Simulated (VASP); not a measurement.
# Mg16HO15 (a cell with a defect) in VASP: further runs

The runs below take Mg16HO15 (a cell with a defect) through single point, relaxation of the atoms, with PBE.

Everything below comes from runs of VASP 6.6.1. Logs are shortened: lines on timing, memory, paths and dates and some standing lists are left out, and cuts for length are marked.

## 1. The cell of the first run

The cell holds a defect, 32 atoms: a = 7.369 Å, b = 7.369 Å, c = 7.369 Å, α = 109.47°, β = 109.47°, γ = 109.47°.

## 2. Single point, PBE

INCAR reads:

```
ALGO = Normal
EDIFF = 1E-6
ENCUT = 520
GGA = PE
ISIF = 2
ISMEAR = -1
LASPH = T
LCHARG = F
LREAL = Auto
LWAVE = F
NBANDS = 84
NELECT = 122.0
NELM = 80
PREC = Accurate
SIGMA = 0.01
```

KPOINTS reads:

```
Automatic mesh
0
Gamma
  2 2 2
  0.5 0.5 0.5
```

POSCAR reads:

```
Mg16HO15
1.0
   -4.2543812303      4.2543812303      4.2543812303
    4.2543812303     -4.2543812303      4.2543812303
    4.2543812303      4.2543812303     -4.2543812303
Mg O H
16 15 1
Direct
    0.0005090815      0.0002144343     -0.0008205872
    0.0003765485      0.2502071102      0.7490932657
    0.0005923653      0.5003415528      0.4991379106
    0.0004654329      0.7502106598      0.2491222167
    0.2504496769      0.0003337195      0.7492375082
    0.2405302603      0.2403051178      0.4991349300
    0.2406952446      0.5002471063      0.2392277797
    0.2505237153      0.7501910589     -0.0008860945
    0.5003855642      0.0002221538      0.4991823054
    0.5005410083      0.2403670928      0.2392476070
    0.5005567031      0.5002290945     -0.0009358860
    0.5005884242      0.7602655383      0.7590958505
    0.7504810458      0.0002399324      0.2491688928
    0.7505429955      0.2502385229     -0.0008236002
    0.7604695076      0.5002570608      0.7590916713
    0.7603884627      0.7601631636      0.4991032622
    0.0004229447      0.0002619518      0.4990509012
    0.0046970489      0.2523872886      0.2511956356
    0.0004830913      0.5002678387     -0.0008794388
   -0.0037114832      0.7481966511      0.7469959929
    0.2525332680      0.0044724034      0.2511828636
    0.2525963674      0.2523428757      0.0032228869
    0.2525786299      0.5002824994      0.7469975040
    0.2525789048      0.7482085150      0.4991131297
    0.5004859131      0.0002920300     -0.0009037013
    0.5004599295      0.2524135534      0.7470092024
    0.5004546422      0.7481579666      0.2511038521
    0.7483861865     -0.0038943716      0.7470044004
    0.7483680064      0.2523890694      0.4991426575
    0.7483539660      0.5002962186      0.2511688931
    0.7483739574      0.7481190094     -0.0051297252
    0.5005902141      0.5006008042      0.4992106549
```

Potentials or basis: VASP PAW PBE potentials, release 64 (Mg, O, H).

Launch:

```bash
$ cat potpaw_PBE.64/Mg/POTCAR potpaw_PBE.64/O/POTCAR potpaw_PBE.64/H/POTCAR > POTCAR
$ mpirun -np 1 vasp_std > vasp.out
```

OUTCAR:

```text
EDIFF = 1E-6
   ENCUT = 520
   GGA = PE
   ISIF = 2
   ISMEAR = -1
   LASPH = T
   LREAL = Auto
   NELECT = 122.0
   NELM = 80
   PREC = Accurate

 ion  position               nearest neighbor table
   1  0.001  0.000  0.999-  21 2.13  31 2.13  20 2.13  18 2.13  22 2.13  28 2.13   5 3.01   4 3.01
                            14 3.01  13 3.01   8 3.01   2 3.01  12 3.01   6 3.01  15 3.01  10 3.01
   2  0.000  0.250  0.749-  19 2.13  17 2.13  28 2.14  29 2.14  22 2.15  23 2.15  15 2.95  16 2.95
                             6 2.95   7 2.95  14 3.01  13 3.01   5 3.01   8 3.01   9 3.01   1 3.01
   3  0.001  0.500  0.499-  24 2.13  23 2.13  18 2.13  20 2.13  30 2.13  29 2.13   4 3.01  14 3.01
                             8 3.01   5 3.01   2 3.01  13 3.01   6 3.01  12 3.01   7 3.01  16 3.01
   4  0.000  0.750  0.249-  19 2.13  17 2.13  30 2.14  24 2.14  31 2.15  21 2.15  15 2.95  16 2.95
                             6 2.95   7 2.95   3 3.01  11 3.01   9 3.01   1 3.01  14 3.01  13 3.01
   5  0.250  0.000  0.749-  25 2.13  17 2.13  22 2.14  20 2.14  26 2.15  24 2.15  10 2.95  16 2.95
                             6 2.95  12 2.95   1 3.01  11 3.01   2 3.01   9 3.01   3 3.01   8 3.01
   6  0.241  0.240  0.499-  17 2.04  26 2.11  21 2.11  23 2.11  18 2.11  32 2.21  13 2.95   5 2.95
                             4 2.95   2 2.95  11 3.01   9 3.01   1 3.01   3 3.01   7 3.13  10 3.13
   7  0.241  0.500  0.239-  19 2.04  27 2.11  22 2.11  18 2.11  24 2.11  32 2.21   8 2.95   2 2.95
                            14 2.95   4 2.95   9 3.01   3 3.01  11 3.01   1 3.01  16 3.13  10 3.13
   8  0.251  0.750  0.999-  19 2.13  25 2.13  27 2.14  23 2.14  21 2.15  20 2.15  15 2.95   7 2.95
                            12 2.95  10 2.95  13 3.01   3 3.01   2 3.01  11 3.01   5 3.01   1 3.01
   9  0.500  0.000  0.499-  24 2.13  28 2.13  26 2.13  21 2.13  29 2.13  27 2.13   4 3.01   2 3.01
[... 17 lines left out ...]
  19  0.000  0.500  0.999-  15 2.04   7 2.04   4 2.13   8 2.13   2 2.13  14 2.13
  20  0.996  0.748  0.747-  16 2.11  15 2.11   1 2.13   3 2.13   5 2.14   8 2.15
  21  0.253  0.004  0.251-   6 2.11  10 2.11   1 2.13   9 2.13   4 2.15   8 2.15
  22  0.253  0.252  0.003-   7 2.11  10 2.11  11 2.13   1 2.13   5 2.14   2 2.15
[... 8 lines left out ...]
  31  0.748  0.748  0.995-  12 2.11  15 2.11  11 2.13   1 2.13   4 2.15  13 2.15
  32  0.501  0.501  0.499-  16 2.21   7 2.21  12 2.21  15 2.21  10 2.21   6 2.21

  LATTYP: Found a body centered cubic cell.
 ALAT       =     8.5087624606

  Lattice vectors:

 A1 = (  -4.2543812303,   4.2543812303,   4.2543812303)
 A2 = (   4.2543812303,  -4.2543812303,   4.2543812303)
 A3 = (   4.2543812303,   4.2543812303,  -4.2543812303)

Analysis of symmetry for initial positions (statically):
=====================================================================
 Subroutine PRICEL returns:
 Original cell was already a primitive cell.

 Routine SETGRP: Setting up the symmetry group for a
 body centered cubic supercell.

 Subroutine GETGRP returns: Found  1 space group operations
 (whereof  1 operations were pure point group operations)
 out of a pool of 48 trial point group operations.

The static configuration has the point symmetry C_1 .

Analysis of symmetry for dynamics (positions and initial velocities):
=====================================================================
 Subroutine PRICEL returns:
 Original cell was already a primitive cell.

 Routine SETGRP: Setting up the symmetry group for a
 body centered cubic supercell.

 Subroutine GETGRP returns: Found  1 space group operations
 (whereof  1 operations were pure point group operations)
 out of a pool of 48 trial point group operations.

The dynamic configuration has the point symmetry C_1 .

 Subroutine INISYM returns: Found  1 space group operations
 (whereof  1 operations are pure point group operations),
 and found     1 'primitive' translations

----------------------------------------------------------------------------------------

                                     Primitive cell

  volume of cell :     308.0131

  direct lattice vectors                    reciprocal lattice vectors
    -4.254381230  4.254381230  4.254381230     0.000000000  0.117525904  0.117525904
     4.254381230 -4.254381230  4.254381230     0.117525904  0.000000000  0.117525904
     4.254381230  4.254381230 -4.254381230     0.117525904  0.117525904  0.000000000

  length of vectors
     7.368804446  7.368804446  7.368804446     0.166206727  0.166206727  0.166206727

  position of ions in fractional coordinates (direct lattice)
     0.000509081  0.000214434  0.999179413
     0.000376549  0.250207110  0.749093266
     0.000592365  0.500341553  0.499137911
     0.000465433  0.750210660  0.249122217
     0.250449677  0.000333719  0.749237508
     0.240530260  0.240305118  0.499134930
[... 24 lines left out ...]
     0.748373957  0.748119009  0.994870275
     0.500590214  0.500600804  0.499210655

  ion indices of the primitive-cell ions
   primitive index   ion index
                 1           1
                 2           2
                 3           3
                 4           4
                 5           5
                 6           6
[... 24 lines left out ...]
                31          31
                32          32

----------------------------------------------------------------------------------------

 KPOINTS: Automatic mesh

Automatic generation of k-mesh.
 Grid dimensions read from file:
 generate k-points for:    2    2    2

 Generating k-lattice:

  Cartesian coordinates                     Fractional coordinates (reciprocal lattice)
     0.000000000  0.058762952  0.058762952     0.500000000  0.000000000  0.000000000
     0.058762952  0.000000000  0.058762952     0.000000000  0.500000000  0.000000000
     0.058762952  0.058762952  0.000000000     0.000000000  0.000000000  0.500000000

  Length of vectors
     0.083103364  0.083103364  0.083103364

  Shift w.r.t. Gamma in fractional coordinates (k-lattice)
     0.500000000  0.500000000  0.500000000

 Subroutine IBZKPT returns following result:
 ===========================================

 Found      4 irreducible k-points:

 Following reciprocal coordinates:
            Coordinates               Weight
  0.250000  0.250000  0.250000      2.000000
 -0.250000  0.250000  0.250000      2.000000
  0.250000 -0.250000  0.250000      2.000000
  0.250000  0.250000 -0.250000      2.000000
   k-points           NKPTS =      4   k-points in BZ     NKDIM =      4   number of bands    NBANDS=     84
   number of dos      NEDOS =    301   number of ions     NIONS =     32
   total plane-waves  NPLWV = 175616
   dimension x,y,z NGX =    56 NGY =   56 NGZ =   56
   dimension x,y,z NGXF=   112 NGYF=  112 NGZF=  112
   ions per type =              16  15   1
   NGX,Y,Z   is equivalent  to a cutoff of  12.63, 12.63, 12.63 a.u.
   NGXF,Y,Z  is equivalent  to a cutoff of  25.27, 25.27, 25.27 a.u.
 SYSTEM =  unknown system
   PREC   = accura    normal or accurate (medium, high low for compatibility)
   ISTART =      0    job   : 0-new  1-cont  2-samecut
   ICHARG =      2    charge: 1-file 2-atom 10-const
   ISPIN  =      1    spin polarized calculation?
   LNONCOLLINEAR =      F non collinear calculations
   LSORBIT =      F    spin-orbit coupling
   LASPH  =      T    aspherical Exc in radial PAW
   ENCUT  =  520.0 eV  38.22 Ry    6.18 a.u.  13.70 13.70 13.70*2*pi/ulx,y,z
   NELM   =     80;   NELMIN=  2; NELMDL= -5     # of ELM steps
   EDIFF  = 0.1E-05   stopping-criterion for ELM
   LREAL  =      T    real-space projection
   EDIFFG = 0.1E-04   stopping-criterion for IOM
   NSW    =      0    number of steps for IOM
   IBRION =     -1    ionic relax: 0-MD 1-quasi-New 2-CG
   NFREE  =      0    steps in history (QN), initial steepest desc. (CG)
   ISIF   =      2    stress and relaxation
   ISYM   =      2    0-nonsym 1-usesym 2-fastsym
   POTIM  = 0.5000    time-step for ionic-motion
   TEBEG  =    0.0;   TEEND  =   0.0 temperature during run
   PSTRESS=    0.0 pullay stress
   NELECT =     122.0000    total number of electrons
   NUPDOWN=      -1.0000    fix difference up-down
   EMIN   =  10.00;   EMAX   =-10.00  energy-range for DOS
   EFERMI =   0.00;   METHOD = LEGACY
   ISMEAR =    -1;   SIGMA  =   0.01  broadening in eV -4-tet -1-fermi 0-gaus
   EFERMI_NEDOS =   21; number of points for ismear=-14 and -15
   IALGO  =     38    algorithm
   IMIX   =      4    mixing-type and parameters
     AMIX     =   0.40;   BMIX     =  1.00
     AMIX_MAG =   1.60;   BMIX_MAG =  1.00
  volume/ion in A,a.u.               =       9.63        64.96
  Fermi-wavevector in a.u.,A,eV,Ry     =   1.202278  2.271977 19.666858  1.445473
  Thomas-Fermi vector in A             =   2.338064
   LORBIT       =      0    0 simple, 1 ext, 2 COOP (PROOUT), +10 PAW based schemes
   GGA     = PE    functional components
   LHFCALC =     F    Hartree Fock is set to
   AEXX    =    0.0000 exact exchange contribution
   IVDW    =     0    specifies the selected vdW correction
   LEPSILON=     F    determine dielectric tensor
   LRPA    =     F    only Hartree local field effects (RPA)
 non-spin polarized calculation
  energy-cutoff  :      520.00
  volume of cell :      308.01
 maximum number of plane-waves:      8324
 NGX is ok and might be reduce to    54
   NGX = 27   NGY = 27   NGZ = 27

 number of electron     122.0000010 magnetization

 Free energy of the ion-electron system (eV)
  ---------------------------------------------------
  ext. energy  EPLUGINS =         0.00000000
  ---------------------------------------------------
  free energy    TOTEN  =      -189.47941759 eV

  energy without entropy =     -189.47941759  energy(sigma->0) =     -189.47941759

 E-fermi :   2.8679     XC(G=0): -10.7973

 val. band max:        2.5515755123   @ k =   0.2500  -0.2500   0.2500
 cond. band min:       8.2678176840   @ k =  -0.2500   0.2500   0.2500
 fundamental gap:      5.7162421718
 Fermi energy:         2.8678938168

 k-point     1 :       0.2500    0.2500    0.2500
  band No.  band energies     occupation
      1     -13.7045      2.00000
      2     -13.7043      2.00000
      3     -13.7037      2.00000
      4     -13.4909      2.00000
      5     -13.0414      2.00000
      6     -13.0412      2.00000
[... 293 lines left out ...]
     72      12.0136      0.00000
     73      12.0668      0.00000
 [bands above 73 left out]

------------------------ aborting loop because EDIFF is reached ----------------------------------------

  FORCE on cell =-STRESS in cart. coord.  units (eV):
  Direction    XX          YY          ZZ          XY          YZ          ZX
  --------------------------------------------------------------------------------------
  -------------------------------------------------------------------------------------
  Total       -8.1133742     -8.1172082     -8.1123896     -0.0012255     -0.0020795     -0.0031328
  in kB      -42.2029573    -42.2229008    -42.1978357     -0.0063748     -0.0108169     -0.0162959
  external PRESSURE =     -42.2078979 kB  Pullay stress =       0.0000000 kB

 VOLUME and BASIS-vectors are now :
 -----------------------------------------------------------------------------
  energy-cutoff  :      520.00
  volume of cell :      308.01
      direct lattice vectors                 reciprocal lattice vectors
    -4.254381230  4.254381230  4.254381230     0.000000000  0.117525904  0.117525904
     4.254381230 -4.254381230  4.254381230     0.117525904  0.000000000  0.117525904
     4.254381230  4.254381230 -4.254381230     0.117525904  0.117525904  0.000000000

 POSITION                                       TOTAL-FORCE (eV/Angst)
 -----------------------------------------------------------------------------------
      4.24964      4.25214     -4.24781         0.000502     -0.003275      0.002453
      4.24980      2.12405     -2.12085         0.000525      0.002460      0.004272
      4.24965     -0.00260      0.00764         0.002045     -0.000211     -0.005389
      4.24956     -2.12984      2.13380         0.001440     -0.000210      0.001593
      2.12345      4.25163     -2.12061        -0.004853     -0.000422      0.001432
      2.12255      2.12447     -0.07785         0.000787     -0.002546     -0.040183
[... 24 lines left out ...]
      4.23147      4.23364      2.13409        -0.011524     -0.012505      0.002158
      2.12388      2.12379      2.13562        -0.005056      0.000099     -0.002465
 -----------------------------------------------------------------------------------
    total drift:                                0.011496      0.007395     -0.019119

  FREE ENERGIE OF THE ION-ELECTRON SYSTEM (eV)
  ---------------------------------------------------
  free  energy   TOTEN  =      -189.4794175925 eV

  energy  without entropy=     -189.4794175925  energy(sigma->0) =     -189.47941759
```

Wall time 8.6 min (1 thread of Intel Xeon 8259CL, shared host); peak memory 0.45 GiB.

Results:

```
Free energy   : -189.4794 eV
Largest force : 0.051 eV/Å
```

Forces in eV/Å, atoms in the order of the input:
```
Mg   0.001 -0.003  0.002
Mg   0.001  0.002  0.004
Mg   0.002  0.000 -0.005
Mg   0.001  0.000  0.002
Mg  -0.005  0.000  0.001
Mg   0.001 -0.003 -0.040
Mg   0.002 -0.051  0.000
Mg   0.003 -0.002  0.001
Mg  -0.002 -0.003  0.006
Mg  -0.045 -0.002  0.000
Mg   0.005 -0.004 -0.003
Mg   0.042 -0.004 -0.004
Mg   0.001 -0.003  0.001
Mg   0.002 -0.003  0.001
Mg  -0.001  0.039  0.002
Mg   0.001 -0.001  0.045
O    0.002  0.004 -0.004
O    0.000  0.015  0.013
O    0.001  0.005 -0.003
O   -0.001 -0.010 -0.013
O    0.013  0.004  0.015
O    0.016  0.015 -0.003
O   -0.013  0.000  0.012
O   -0.015  0.013 -0.001
O    0.002  0.004 -0.002
O   -0.004 -0.010  0.012
O    0.002  0.017 -0.013
O   -0.012  0.001 -0.013
O    0.009 -0.013  0.000
O    0.008  0.006 -0.010
O   -0.012 -0.013  0.002
H   -0.005  0.000 -0.002
```

Levels at points of the mesh, in eV from the Fermi level:
| k point | band 58 | band 59 | band 60 | band 61 | band 62 | band 63 | band 64 | band 65 |
| --- | --- | --- | --- | --- | --- | --- | --- | --- |
| (0.25, 0.25, 0.25) | -0.36 | -0.32 | -0.32 | -0.32 | 6.01 | 6.02 | 6.02 | 7.54 |

Caveat: the cell carries a net charge on a neutralising background, which shifts energy and pressure; the cell is charged against a uniform background, so pressure and absolute levels hang on convention.

(Part 1 of 2 ends here.)
